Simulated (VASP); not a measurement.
# EuZn2P2 (P-3m1) in VASP: notebook

Runs on EuZn2P2. Level: PBEsol. Tasks: single point.

Everything below comes from runs of VASP 6.6.1. Logs are shortened: lines on timing, memory, paths and dates and some standing lists are left out, and cuts for length are marked.

## 1. The cell of the first run

Symmetry: P-3m1, No. 164, trigonal system. Conventional cell: a = 4.019 Å, b = 4.019 Å, c = 6.723 Å, α = 90.00°, β = 90.00°, γ = 120.00°. Within 4.1 Å of Eu (site symmetry -3m) lie 6 P at 2.93 Å and 6 Zn at 3.37 Å and 6 Eu at 4.02 Å. Within 3.2 Å of P (site symmetry 3m) lie 4 Zn at 2.41 to 2.49 Å and 3 Eu at 2.93 Å. Zn (site symmetry 3m) has 4 P at 2.41 to 2.49 Å and 3 Zn at 2.95 Å within 3.2 Å.

## 2. Single point, PBEsol, collinear spin, ferromagnetic start

INCAR reads:

```
  PREC = Accurate
  ENCUT = 520
  EDIFF = 1E-7
  ISMEAR = 0
  SIGMA = 0.05
  LREAL = False
  LASPH = True
  NELM = 150
  ALGO = Normal
  ISIF = 2
  LWAVE = False
  LCHARG = False
  ISPIN = 2
  MAGMOM = 7.4 0 0 0 0
  LORBIT = 11
  LMAXMIX = 6
  GGA = PS
  NBANDS = 38
  KPAR = 4
```

KPOINTS reads:

```
Automatic mesh
0
Gamma
  9 9 6
```

POSCAR reads:

```
EuZn2P2
1.0
    4.0193673519     -0.0000000028      0.0000000000
   -2.0096836735      3.4808742353      0.0000000000
    0.0000000000      0.0000000000      6.7232891450
Eu P Zn
1 2 2
Direct
    0.0000000000      0.0000000000      0.0000000000
    0.6666666667      0.3333333333      0.7349606998
    0.3333333333      0.6666666667      0.2650393002
    0.6666666667      0.3333333333      0.3642026567
    0.3333333333      0.6666666667      0.6357973433
```

Potentials or basis: VASP PAW PBE potentials, release 64 (Eu, P, Zn).

Launch:

```console
cat potpaw_PBE.64/Eu/POTCAR potpaw_PBE.64/P/POTCAR potpaw_PBE.64/Zn/POTCAR > POTCAR
mpirun -np 4 vasp_std > vasp.out
```

OUTCAR:

```text
PREC = Accurate
   ENCUT = 520
   EDIFF = 1E-7
   ISMEAR = 0
   LREAL = False
   LASPH = True
   NELM = 150
   ISIF = 2
   ISPIN = 2
   LORBIT = 11
   GGA = PS

 ion  position               nearest neighbor table
   1  0.000  0.000  0.000-   2 2.93   3 2.93   3 2.93   2 2.93   2 2.93   3 2.93
   2  0.667  0.333  0.735-   5 2.41   5 2.41   5 2.41   4 2.49   1 2.93   1 2.93   1 2.93
   3  0.333  0.667  0.265-   4 2.41   4 2.41   4 2.41   5 2.49   1 2.93   1 2.93   1 2.93
   4  0.667  0.333  0.364-   3 2.41   3 2.41   3 2.41   2 2.49   5 2.95   5 2.95   5 2.95
   5  0.333  0.667  0.636-   2 2.41   2 2.41   2 2.41   3 2.49   4 2.95   4 2.95   4 2.95

  LATTYP: Found a hexagonal cell.
 ALAT       =     4.0193673519
 C/A-ratio  =     1.6727232314

  Lattice vectors:

 A1 = (   4.0193673519,  -0.0000000028,   0.0000000000)
 A2 = (  -2.0096836735,   3.4808742353,   0.0000000000)
 A3 = (   0.0000000000,   0.0000000000,   6.7232891450)

Analysis of symmetry for initial positions (statically):
=====================================================================
 Subroutine PRICEL returns:
 Original cell was already a primitive cell.

 Routine SETGRP: Setting up the symmetry group for a
 hexagonal supercell.

 Subroutine GETGRP returns: Found 12 space group operations
 (whereof 12 operations were pure point group operations)
 out of a pool of 24 trial point group operations.

The static configuration has the point symmetry D_3d.

Analysis of symmetry for dynamics (positions and initial velocities):
=====================================================================
 Subroutine PRICEL returns:
 Original cell was already a primitive cell.

 Routine SETGRP: Setting up the symmetry group for a
 hexagonal supercell.

 Subroutine GETGRP returns: Found 12 space group operations
 (whereof 12 operations were pure point group operations)
 out of a pool of 24 trial point group operations.

The dynamic configuration has the point symmetry D_3d.

Analysis of structural, dynamic, and magnetic symmetry:
=====================================================================
 Subroutine PRICEL returns:
 Original cell was already a primitive cell.

 Routine SETGRP: Setting up the symmetry group for a
 hexagonal supercell.

 Subroutine GETGRP returns: Found 12 space group operations
 (whereof 12 operations were pure point group operations)
 out of a pool of 24 trial point group operations.

The overall configuration has the point symmetry D_3d.

 Subroutine INISYM returns: Found 12 space group operations
 (whereof 12 operations are pure point group operations),
[... 138 lines left out ...]
 NGX is ok and might be reduce to    30
   NGX = 15   NGY = 15   NGZ = 25

 number of electron      51.0000014 magnetization       6.9972292

 Free energy of the ion-electron system (eV)
  ---------------------------------------------------
  ext. energy  EPLUGINS =         0.00000000
  ---------------------------------------------------
  free energy    TOTEN  =       -30.18879482 eV

  energy without entropy =      -30.18687454  energy(sigma->0) =      -30.18783468

 E-fermi :   4.8540     XC(G=0): -10.8135

 val. band max:        4.8227182924   @ k =  -0.0000   0.1111   0.1667
 cond. band min:       4.8601852565   @ k =  -0.0000   0.1111   0.3333
 fundamental gap:      0.0374669641
 Fermi energy:         4.8540214877

 spin component 1

 k-point     1 :       0.0000    0.0000    0.0000
  band No.  band energies     occupation
      1     -36.3968      1.00000
      2     -15.3703      1.00000
      3     -15.0796      1.00000
      4     -15.0796      1.00000
      5      -7.7917      1.00000
      6      -6.1919      1.00000
[... 949 lines left out ...]
     36       9.1902      0.00000
     37      10.0347      0.00000

 [... further k-points ...]

 spin component 2

 k-point     1 :       0.0000    0.0000    0.0000
  band No.  band energies     occupation
      1     -33.3759      1.00000
      2     -13.2558      1.00000
      3     -12.8498      1.00000
      4     -12.8498      1.00000
      5      -7.7444      1.00000
      6      -6.0735      1.00000
[... 949 lines left out ...]
     36      10.1652      0.00000
     37      10.5710      0.00000

 [... further k-points ...]

 [bands above 37 left out]

------------------------ aborting loop because EDIFF is reached ----------------------------------------

  FORCE on cell =-STRESS in cart. coord.  units (eV):
  Direction    XX          YY          ZZ          XY          YZ          ZX
  --------------------------------------------------------------------------------------
  -------------------------------------------------------------------------------------
  Total        0.0267825      0.0267825     -0.0204452      0.0000000      0.0000000     -0.0000000
  in kB        0.4561778      0.4561778     -0.3482367      0.0000000      0.0000000     -0.0000000
  external PRESSURE =       0.1880397 kB  Pullay stress =       0.0000000 kB

 VOLUME and BASIS-vectors are now :
 -----------------------------------------------------------------------------
  energy-cutoff  :      520.00
  volume of cell :       94.06
      direct lattice vectors                 reciprocal lattice vectors
     4.019367352 -0.000000003  0.000000000     0.248795373  0.143642075  0.000000000
    -2.009683674  3.480874235  0.000000000     0.000000000  0.287284151  0.000000000
     0.000000000  0.000000000  6.723289145     0.000000000  0.000000000  0.148736724

 POSITION                                       TOTAL-FORCE (eV/Angst)
 -----------------------------------------------------------------------------------
      0.00000      0.00000      0.00000        -0.000000      0.000000     -0.000000
      2.00968      1.16029      4.94135         0.000000     -0.000000      0.026758
      0.00000      2.32058      1.78194        -0.000000     -0.000000     -0.026758
      2.00968      1.16029      2.44864        -0.000000      0.000000     -0.002637
      0.00000      2.32058      4.27465         0.000000     -0.000000      0.002637
 -----------------------------------------------------------------------------------
    total drift:                                0.000000      0.000000      0.000000

  FREE ENERGIE OF THE ION-ELECTRON SYSTEM (eV)
  ---------------------------------------------------
  free  energy   TOTEN  =       -30.1887948154 eV

  energy  without entropy=      -30.1868745393  energy(sigma->0) =      -30.18783468

 total charge

# of ion       s       p       d       f       tot
--------------------------------------------------
    1        2.032   5.720   0.433   6.586  14.772
    2        1.014   1.515   0.000   0.000   2.529
    3        1.014   1.515   0.000   0.000   2.529
    4        0.557   0.515   9.760   0.000  10.832
    5        0.557   0.515   9.760   0.000  10.832
--------------------------------------------------
tot          5.176   9.779  19.954   6.586  41.495

 magnetization (x)

# of ion       s       p       d       f       tot
--------------------------------------------------
    1       -0.009  -0.095   0.110   6.538   6.545
    2       -0.005  -0.022   0.000   0.000  -0.026
    3       -0.005  -0.022   0.000   0.000  -0.026
    4        0.003   0.002   0.004   0.000   0.009
    5        0.003   0.002   0.004   0.000   0.009
--------------------------------------------------
tot         -0.012  -0.134   0.118   6.538   6.509
```

stdout:

```text
POSCAR found type information on POSCAR EuP Zn
 POSCAR found :  3 types and       5 ions
 scaLAPACK will be used
 -----------------------------------------------------------------------------
|                                                                             |
|                                                                             |
|     You enforced a specific xc type in the INCAR file but a different       |
|     I HOPE YOU KNOW WHAT YOU ARE DOING!                                     |
|                                                                             |
 -----------------------------------------------------------------------------

 LDA part: xc-table for (Slater+PW92), standard interpolation
 POSCAR, INCAR and KPOINTS ok, starting setup
 FFT: planning ... GRIDC
 FFT: planning ... GRID_SOFT
 FFT: planning ... GRID
 WAVECAR not read
 entering main loop
```

Wall time 2.2 min (4 MPI ranks of Intel Xeon 6975P-C (Granite Rapids), shared host); peak memory 0.51 GiB.

Results:

- Free energy: -30.1888 eV
- Pressure: 0.0 GPa
- Largest force: 0.027 eV/Å
- Band gap on the k mesh: zero (filled and empty bands overlap)
- Net moment: 7.00 μB per cell
- Site moments: Eu +6.54; P -0.03; Zn +0.01 μB
- Valence electrons inside the program's atomic spheres: Eu 14.77; P 2.53; Zn 10.83

Forces on the atoms (eV/Å):
```
Eu   0.000  0.000  0.000
P    0.000  0.000  0.027
P    0.000  0.000 -0.027
Zn   0.000  0.000 -0.003
Zn   0.000  0.000  0.003
```

Stress tensor (GPa, compression positive):
```
 0.05  0.00  0.00
 0.00  0.05  0.00
 0.00  0.00 -0.03
```

Caveat: the PAW data sets were made with another functional, which shifts forces and pressure a little; spin-orbit coupling is left out, which moves the levels of the heavy elements; a cell with one magnetic atom can't hold antiferromagnetic order, which such compounds often take; semilocal functionals describe open f shells poorly, which spoils levels, moments and volumes. The state reached can hang on the start; a lower one may exist.

## 3. Single point, PBEsol, collinear spin, ferromagnetic start

INCAR reads:

```
PREC = Accurate
ENCUT = 520
EDIFF = 1E-7
ISMEAR = 0
SIGMA = 0.05
LREAL = Auto
LASPH = True
NELM = 150
ALGO = Normal
ISIF = 2
LWAVE = False
LCHARG = False
ISPIN = 2
MAGMOM = 7.35 7.35 7.35 7.35 0 0 0 0 0 0 0 0 0 0 0 0 0 0 0 0
LORBIT = 11
LMAXMIX = 6
GGA = PS
NBANDS = 122
KPAR = 4
```

KPOINTS reads:

```
Automatic mesh
0
Gamma
  3 3 3
```

POSCAR reads:

```
EuZn2P2
1.0
    0.0000000000      0.0000000000     -6.7232891450
    4.0193673469     -6.9617484705      0.0000000000
   -8.0387347037      0.0000000057      0.0000000000
Eu P Zn
4 8 8
Direct
    0.0000000000      0.0000000000      0.0000000000
    0.0000000000      0.5000000000      0.0000000000
    0.0000000000      0.0000000000      0.5000000000
    0.0000000000      0.5000000000      0.5000000000
    0.2650393002      0.3333333333      0.1666666667
    0.2650393002      0.8333333333      0.1666666667
    0.2650393002      0.3333333333      0.6666666667
    0.2650393002      0.8333333333      0.6666666667
    0.7349606998      0.1666666667      0.3333333333
    0.7349606998      0.6666666667      0.3333333333
    0.7349606998      0.1666666667      0.8333333333
    0.7349606998      0.6666666667      0.8333333333
    0.6357973433      0.3333333333      0.1666666667
    0.6357973433      0.8333333333      0.1666666667
    0.6357973433      0.3333333333      0.6666666667
    0.6357973433      0.8333333333      0.6666666667
    0.3642026567      0.1666666667      0.3333333333
    0.3642026567      0.6666666667      0.3333333333
    0.3642026567      0.1666666667      0.8333333333
    0.3642026567      0.6666666667      0.8333333333
```

Potentials or basis: VASP PAW PBE potentials, release 64 (Eu, P, Zn).

Launch:

```console
cat potpaw_PBE.64/Eu/POTCAR potpaw_PBE.64/P/POTCAR potpaw_PBE.64/Zn/POTCAR > POTCAR
mpirun -np 4 vasp_std > vasp.out
```

Run time: 18 min. Hardware: 4 MPI ranks of Intel Xeon 6975P-C (Granite Rapids), shared host; peak memory 0.91 GiB.

It converged, with:

| Property | Result |
| --- | --- |
| Free energy | -120.6999 eV |
| Pressure | 0.1 GPa |
| Largest force | 0.027 eV/Å |
| Band gap on the k mesh | zero (filled and empty bands overlap) |
| Net moment | 27.96 μB per cell |
| Site moments | Eu +6.54; P -0.03; Zn +0.01 μB |
| Valence electrons inside the program's atomic spheres | Eu 14.77; P 2.53; Zn 10.83 |

Forces in eV/Å, atoms in the order of the input:
```
Eu   0.000  0.000  0.000
Eu   0.000  0.000  0.000
Eu   0.000  0.000  0.000
Eu   0.000  0.000  0.000
P    0.000  0.000  0.027
P    0.000  0.000  0.027
P    0.000  0.000  0.027
P    0.000  0.000  0.027
P    0.000  0.000 -0.027
P    0.000  0.000 -0.027
P    0.000  0.000 -0.027
P    0.000  0.000 -0.027
Zn   0.000  0.000 -0.007
Zn   0.000  0.000 -0.007
Zn   0.000  0.000 -0.007
Zn   0.000  0.000 -0.007
Zn   0.000  0.000  0.007
Zn   0.000  0.000  0.007
Zn   0.000  0.000  0.007
Zn   0.000  0.000  0.007
```

Stress tensor (GPa, compression positive):
```
 0.15  0.00  0.00
 0.00  0.15  0.00
 0.00  0.00 -0.01
```

Levels at points of the mesh, in eV from the Fermi level:
Spin up:
| k point | band 114 | band 115 | band 116 | band 117 | band 118 |
| --- | --- | --- | --- | --- | --- |
| (0.00, 0.00, 0.00) | -0.15 | -0.15 | -0.15 | 0.07 | 0.32 |
Spin down:
| k point | band 85 | band 86 | band 87 | band 88 | band 89 | band 90 | band 91 | band 92 |
| --- | --- | --- | --- | --- | --- | --- | --- | --- |
| (0.00, 0.00, 0.00) | -2.21 | -0.73 | -0.73 | -0.71 | 0.03 | 0.03 | 0.03 | 0.28 |

Caveat: the PAW data sets were made with another functional, which shifts forces and pressure a little; spin-orbit coupling is left out, which moves the levels of the heavy elements; semilocal functionals describe open f shells poorly, which spoils levels, moments and volumes. The state reached can hang on the start; a lower one may exist.

The gap in the log of VASP goes by the Fermi energy; the results here count the filled bands.